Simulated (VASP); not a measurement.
# LiPb (R-3m) in VASP: a series of runs, part 3 of 3

VASP 6.6.1. The steps go on from the part before.

## Step 7: Single point, PBEsol (strain +0.0500 x Voigt [0, 0, 1, 0, 0, 0], atoms carried along)

File INCAR:

```
PREC = Accurate ; ENCUT = 520
EDIFF = 1E-7 ; ISMEAR = 0
SIGMA = 0.15 ; LREAL = F
LASPH = T ; NELM = 80
ALGO = Normal ; ISIF = 2
LWAVE = F ; LCHARG = F
GGA = PS ; NBANDS = 16
```

File KPOINTS:

```
Automatic mesh
0
Gamma
  12 12 12
```

File POSCAR:

```
LiPb
1.0
    2.4935002839      1.4396230601      2.1658035000
   -2.4935002839      1.4396230601      2.1658035000
    0.0000000000     -2.8792461203      2.1658035000
Li Pb
1 1
Direct
    0.5000000000      0.5000000000      0.5000000000
    0.0000000000      0.0000000000      0.0000000000
```

Potentials or basis: VASP PAW PBE potentials, release 64 (Li_sv, Pb_d).

Launch:

```console
$ cat potpaw_PBE.64/Li_sv/POTCAR potpaw_PBE.64/Pb_d/POTCAR > POTCAR
$ mpirun -np 1 vasp_std > vasp.out
```

OUTCAR:

```text
PREC = Accurate
   ENCUT = 520
   EDIFF = 1E-7
   ISMEAR = 0
   LREAL = F
   LASPH = T
   NELM = 80
   ISIF = 2
   GGA = PS

 ion  position               nearest neighbor table
   1  0.500  0.500  0.500-   2 3.08   2 3.08   2 3.08   2 3.08   2 3.08   2 3.08   2 3.25   2 3.25

   2  0.000  0.000  0.000-   1 3.08   1 3.08   1 3.08   1 3.08   1 3.08   1 3.08   1 3.25   1 3.25

  LATTYP: Found a trigonal (rhomboedric) cell.
 ALAT       =     3.6028825989
 COS(alpha) =     0.0420372584

  Lattice vectors:

 A1 = (   2.4935002839,   1.4396230601,   2.1658035000)
 A2 = (  -2.4935002839,   1.4396230601,   2.1658035000)
 A3 = (   0.0000000000,  -2.8792461203,   2.1658035000)

Analysis of symmetry for initial positions (statically):
=====================================================================
 Subroutine PRICEL returns:
 Original cell was already a primitive cell.

 Routine SETGRP: Setting up the symmetry group for a
 trigonal (rhombohedral) supercell.

 Subroutine GETGRP returns: Found 12 space group operations
 (whereof 12 operations were pure point group operations)
 out of a pool of 12 trial point group operations.

The static configuration has the point symmetry D_3d.

Analysis of symmetry for dynamics (positions and initial velocities):
=====================================================================
 Subroutine PRICEL returns:
 Original cell was already a primitive cell.

 Routine SETGRP: Setting up the symmetry group for a
 trigonal (rhombohedral) supercell.

 Subroutine GETGRP returns: Found 12 space group operations
 (whereof 12 operations were pure point group operations)
 out of a pool of 12 trial point group operations.

The dynamic configuration has the point symmetry D_3d.

 Subroutine INISYM returns: Found 12 space group operations
 (whereof 12 operations are pure point group operations),
 and found     1 'primitive' translations

[... 115 lines left out ...]
  volume/ion in A,a.u.               =      23.32       157.40
  Fermi-wavevector in a.u.,A,eV,Ry     =   1.169360  2.209770 18.604650  1.367403
  Thomas-Fermi vector in A             =   2.305834
   LORBIT       =      0    0 simple, 1 ext, 2 COOP (PROOUT), +10 PAW based schemes
   GGA     = PS    functional components
   LHFCALC =     F    Hartree Fock is set to
   AEXX    =    0.0000 exact exchange contribution
   IVDW    =     0    specifies the selected vdW correction
   LEPSILON=     F    determine dielectric tensor
   LRPA    =     F    only Hartree local field effects (RPA)
 non-spin polarized calculation
 Gauss-broadening in eV      SIGMA  =   0.15
  energy-cutoff  :      520.00
  volume of cell :       46.65
 maximum number of plane-waves:      1271
   NGX = 13   NGY = 13   NGZ = 13

 number of electron      17.0000002 magnetization

 Free energy of the ion-electron system (eV)
  ---------------------------------------------------
  ext. energy  EPLUGINS =         0.00000000
  ---------------------------------------------------
  free energy    TOTEN  =        -6.51576315 eV

  energy without entropy =       -6.50537573  energy(sigma->0) =       -6.51056944

 E-fermi :   4.9579     XC(G=0):  -9.3508

 val. band max:        4.9519181989   @ k =   0.5000   0.2500   0.0000
 cond. band min:       4.9597960132   @ k =  -0.2500   0.5000   0.0833
 fundamental gap:      0.0078778143
 Fermi energy:         4.9578562083

 k-point     1 :       0.0000    0.0000    0.0000
  band No.  band energies     occupation
      1     -41.0612      2.00000
      2     -11.8056      2.00000
      3     -11.8056      2.00000
      4     -11.6029      2.00000
      5     -11.6029      2.00000
      6     -11.5960      2.00000
[... 433 lines left out ...]
      3     -11.6814      2.00000
      4     -11.6585      2.00000
      5     -11.6147      2.00000
      6     -11.6057      2.00000
[... 8 lines left out ...]
     15      15.7416      0.00000
     16      16.2831      0.00000

 [... further k-points ...]

------------------------ aborting loop because EDIFF is reached ----------------------------------------

  FORCE on cell =-STRESS in cart. coord.  units (eV):
  Direction    XX          YY          ZZ          XY          YZ          ZX
  --------------------------------------------------------------------------------------
  -------------------------------------------------------------------------------------
  Total       -0.4931391     -0.4931391     -0.9693379      0.0000000      0.0000000     -0.0000000
  in kB      -16.9375847    -16.9375847    -33.2933301      0.0000000      0.0000000     -0.0000000
  external PRESSURE =     -22.3894998 kB  Pullay stress =       0.0000000 kB

 VOLUME and BASIS-vectors are now :
 -----------------------------------------------------------------------------
  energy-cutoff  :      520.00
  volume of cell :       46.65
      direct lattice vectors                 reciprocal lattice vectors
     2.493500284  1.439623060  2.165803500     0.200521333  0.115771045  0.153907468
    -2.493500284  1.439623060  2.165803500    -0.200521333  0.115771045  0.153907468
     0.000000000 -2.879246120  2.165803500     0.000000000 -0.231542091  0.153907468

 POSITION                                       TOTAL-FORCE (eV/Angst)
 -----------------------------------------------------------------------------------
      0.00000     -0.00000      3.24871         0.000000      0.000000      0.000000
      0.00000      0.00000      0.00000         0.000000      0.000000     -0.000000
 -----------------------------------------------------------------------------------
    total drift:                               -0.000000     -0.000000      0.000000

  FREE ENERGIE OF THE ION-ELECTRON SYSTEM (eV)
  ---------------------------------------------------
  free  energy   TOTEN  =        -6.5157631520 eV

  energy  without entropy=       -6.5053757268  energy(sigma->0) =       -6.51056944
```

Run time: 57 s. Hardware: 1 thread of AMD EPYC 9R45 (Zen 5), shared host; peak memory 0.23 GiB.

Results:

* Free energy: -6.5158 eV
* Band gap on the k mesh: none (metal or under the smearing width)

Caveat: the cutoff is under 1.25 times the usual one of these potentials, so pressure, stress and relaxed cells hold a basis-set (Pulay) error; the PAW data sets were made with another functional, which shifts forces and pressure a little. The run has no spin-orbit coupling, so splittings on Pb are missing.

## Step 8: Summary

| cell | gap on the mesh (eV) |
| --- | --- |
| strain -0.1000 x Voigt [0, 0, 1, 0, 0, 0], atoms carried along | none |
| strain -0.0750 x Voigt [0, 0, 1, 0, 0, 0], atoms carried along | none |
| strain -0.0500 x Voigt [0, 0, 1, 0, 0, 0], atoms carried along | none |
| strain -0.0250 x Voigt [0, 0, 1, 0, 0, 0], atoms carried along | none |
| strain +0.0250 x Voigt [0, 0, 1, 0, 0, 0], atoms carried along | none |
| strain +0.0500 x Voigt [0, 0, 1, 0, 0, 0], atoms carried along | none |

Alike in all rows: task single point; level PBEsol; potentials or basis VASP PAW PBE potentials, release 64 (Li_sv, Pb_d); no spin polarisation; k mesh 12 × 12 × 12; cutoff (eV) 520; smearing gaussian 0.15 eV.

Caveats: the cutoff is under 1.25 times the usual one of these potentials, so pressure, stress and relaxed cells hold a basis-set (Pulay) error; the PAW data sets were made with another functional, which shifts forces and pressure a little.

Total energies depend on the potentials used, so only differences within one code and one set of settings carry meaning.
